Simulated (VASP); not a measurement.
# Ag16S7 (a cell with a defect) in VASP: notebook, part 2 of 2

VASP 6.6.1. Earlier steps stand in the parts before.

## Step 4: Single point, PBE

Contents of INCAR:

```
SYSTEM = Ag16S7
ALGO = Fast
EDIFF = 1E-6
ENCUT = 520
GGA = PE
ISIF = 2
ISMEAR = 1
LASPH = .TRUE.
LCHARG = .FALSE.
LREAL = Auto
LWAVE = .FALSE.
NBANDS = 126
NELM = 60
PREC = Accurate
SIGMA = 0.15
```

Contents of KPOINTS:

```
k-points
0
G
  2 3 2
  0 0 0
```

Contents of POSCAR:

```
Ag16S7
1.0
    8.2677762600      0.0000000000      0.0000000000
    0.0000000000      5.8107798500      0.0000000000
   -0.5362840900      0.0000000000      8.0339064900
Ag S
16 7
Direct
    0.3620535051      0.1215095079      0.2985663330
    0.3437222638      0.5963622938      0.2495053935
    0.2600967271      0.9778264100      0.6182777963
    0.0934270324      0.3391606722      0.7781860553
    0.0772828483      0.3174869893      0.4272852820
    0.1682141579      0.8913328561      0.0149025882
    0.3665186859      0.4357549357      0.5893228912
    0.3939245655      0.2149749315      0.9121866192
    0.8098567189      0.0232936032      0.3211360505
    0.8730313560      0.5596402004      0.1910981914
    0.6069390617      0.9501865744      0.7339046088
    0.6580717691      0.4607254223      0.8013870971
    0.6733025927      0.4420568437      0.4521431765
    0.5837794319      0.8312595081      0.0830450293
    0.9548873993      0.7240119414      0.5962965845
    0.8549568398      0.1122011188      0.9846532331
    0.1503117723      0.3177501209      0.1005849397
    0.0777952325      0.8134207666      0.3420268836
    0.3847282149      0.7054662379      0.8451132719
    0.5450451048     -0.1798743072      0.4214127964
    0.6283546914      0.3140103475      0.1300840384
    0.9092296051      0.7063871126      0.8883909725
    0.8332299823      0.1811827375      0.6317809407
```

Potentials or basis: VASP PAW PBE potentials, release 64 (Ag, S).

Started as:

```bash
$ cat potpaw_PBE.64/Ag/POTCAR potpaw_PBE.64/S/POTCAR > POTCAR
$ mpirun -np 1 vasp_std > vasp.out
```

OUTCAR:

```text
SYSTEM = Ag16S7
   EDIFF = 1E-6
   ENCUT = 520
   GGA = PE
   ISIF = 2
   ISMEAR = 1
   LASPH = .TRUE.
   LREAL = Auto
   NELM = 60
   PREC = Accurate

 ion  position               nearest neighbor table
   1  0.362  0.122  0.299-  20 2.48  17 2.56   2 2.79   5 2.87   3 2.89  21 2.89   7 2.97  18 2.99
                             6 3.01   2 3.08  14 3.10   8 3.19  13 3.35
   2  0.344  0.596  0.250-  20 2.46  17 2.52  18 2.68   1 2.79  14 2.82   6 2.87   7 2.89  21 3.08
                             1 3.08   5 3.15  13 3.21   8 3.55
   3  0.260  0.978  0.618-  19 2.58  18 2.77   7 2.82   4 2.86   5 2.87   1 2.89   8 2.89  15 2.92
[... 1261 lines left out ...]
  in kB      111.6159210    104.5690269    105.2251029      2.2099775     -3.3823956      2.2762154
  external PRESSURE =     107.1366836 kB  Pullay stress =       0.0000000 kB

 VOLUME and BASIS-vectors are now :
 -----------------------------------------------------------------------------
  energy-cutoff  :      520.00
  volume of cell :      385.97
      direct lattice vectors                 reciprocal lattice vectors
     8.267776260  0.000000000  0.000000000     0.120951507  0.000000000  0.008073827
     0.000000000  5.810779850  0.000000000     0.000000000  0.172093940  0.000000000
    -0.536284090  0.000000000  8.033906490     0.000000000  0.000000000  0.124472447

 POSITION                                       TOTAL-FORCE (eV/Angst)
 -----------------------------------------------------------------------------------
      2.83326      0.70607      2.39865        -0.017720     -0.015509      0.006368
      2.70801      3.46533      2.00450         0.009581     -0.012425     -0.006095
      1.81885      5.68193      4.96719         0.002913      0.011846     -0.006091
      0.35511      1.97079      6.25187        -0.001185      0.008146     -0.007083
      0.40981      1.84485      3.43277         0.006767      0.007907      0.011330
      1.38277      5.17934      0.11973        -0.008393      0.003617     -0.001206
[... 15 lines left out ...]
      7.04088      4.10466      7.13725        -0.002930     -0.001011      0.002690
      6.55014      1.05281      5.07567        -0.020083     -0.007762      0.020371
 -----------------------------------------------------------------------------------
    total drift:                               -0.000510     -0.010710      0.000398

  FREE ENERGIE OF THE ION-ELECTRON SYSTEM (eV)
  ---------------------------------------------------
  free  energy   TOTEN  =       -70.2481448416 eV

  energy  without entropy=      -70.2583451673  energy(sigma->0) =      -70.25154495
```

OSZICAR:

```text
N       E                     dE             d eps       ncg     rms          rms(c)
DAV:   1     0.161871047903E+04    0.16187E+04   -0.10989E+05  2016   0.169E+03
DAV:   2     0.239483482183E+02   -0.15948E+04   -0.15375E+04  2120   0.388E+02
DAV:   3    -0.740477923950E+02   -0.97996E+02   -0.95696E+02  2256   0.896E+01
DAV:   4    -0.765611948521E+02   -0.25134E+01   -0.24974E+01  2192   0.147E+01
DAV:   5    -0.766083731612E+02   -0.47178E-01   -0.47138E-01  2236   0.192E+00    0.357E+01
RMM:   6    -0.701904923075E+02    0.64179E+01   -0.25889E+01  2018   0.144E+01    0.257E+01
RMM:   7    -0.702791637615E+02   -0.88671E-01   -0.37063E+00  2110   0.391E+00    0.101E+01
RMM:   8    -0.702418962937E+02    0.37267E-01   -0.46326E-01  2167   0.176E+00    0.203E+00
RMM:   9    -0.702448714787E+02   -0.29752E-02   -0.11102E-01  2225   0.912E-01    0.497E-01
RMM:  10    -0.702477956165E+02   -0.29241E-02   -0.34736E-02  2316   0.435E-01    0.409E-01
RMM:  11    -0.702481276184E+02   -0.33200E-03   -0.76602E-03  2145   0.267E-01    0.678E-02
RMM:  12    -0.702480888266E+02    0.38792E-04   -0.19743E-03  2221   0.122E-01    0.501E-02
RMM:  13    -0.702481323604E+02   -0.43534E-04   -0.49841E-04  2264   0.585E-02    0.247E-02
RMM:  14    -0.702481410094E+02   -0.86490E-05   -0.13389E-04  2284   0.306E-02    0.207E-02
RMM:  15    -0.702481437445E+02   -0.27351E-05   -0.36785E-05  2194   0.181E-02    0.319E-03
RMM:  16    -0.702481444592E+02   -0.71466E-06   -0.11537E-05  2001   0.815E-03    0.265E-03
RMM:  17    -0.702481448416E+02   -0.38237E-06   -0.19221E-06  1338   0.368E-03
   1 F= -.70248145E+02 E0= -.70251545E+02  d E =0.102003E-01
```

stdout:

```text
POSCAR found type information on POSCAR AgS
 POSCAR found :  2 types and      23 ions
 scaLAPACK will be used
 LDA part: xc-table for (Slater+PW92), standard interpolation
 POSCAR, INCAR and KPOINTS ok, starting setup
 FFT: planning ... GRIDC
 FFT: planning ... GRID_SOFT
 FFT: planning ... GRID
 WAVECAR not read
 entering main loop
```

It took 26 min on 1 thread of Intel Xeon Platinum 8375C at 2.90GHz (Ice Lake), shared host; peak memory 0.57 GiB.

Results:

| Item | Value |
| --- | --- |
| Free energy | -70.2481 eV |
| Pressure | 10.7 GPa |
| Largest force | 0.048 eV/Å |
| Band gap on the k mesh | 0.26 eV, indirect (least direct gap 0.46 eV) |

Forces in eV/Å, atoms in the order of the input:
```
Ag  -0.018 -0.016  0.006
Ag   0.010 -0.012 -0.006
Ag   0.003  0.012 -0.006
Ag  -0.001  0.008 -0.007
Ag   0.007  0.008  0.011
Ag  -0.008  0.004 -0.001
Ag  -0.010  0.002  0.002
Ag  -0.023  0.009  0.001
Ag   0.028  0.018 -0.014
Ag   0.000  0.000  0.001
Ag  -0.024  0.005 -0.001
Ag  -0.002  0.008  0.005
Ag   0.010 -0.013  0.013
Ag  -0.006  0.005 -0.002
Ag  -0.004  0.013  0.006
Ag  -0.011  0.003 -0.013
S    0.021 -0.009  0.008
S   -0.020 -0.024  0.002
S    0.030  0.020  0.002
S    0.020 -0.031 -0.031
S    0.023  0.000  0.001
S   -0.003 -0.001  0.003
S   -0.020 -0.008  0.020
```

PBE gaps usually lie below the measured ones, often by a third to a half.
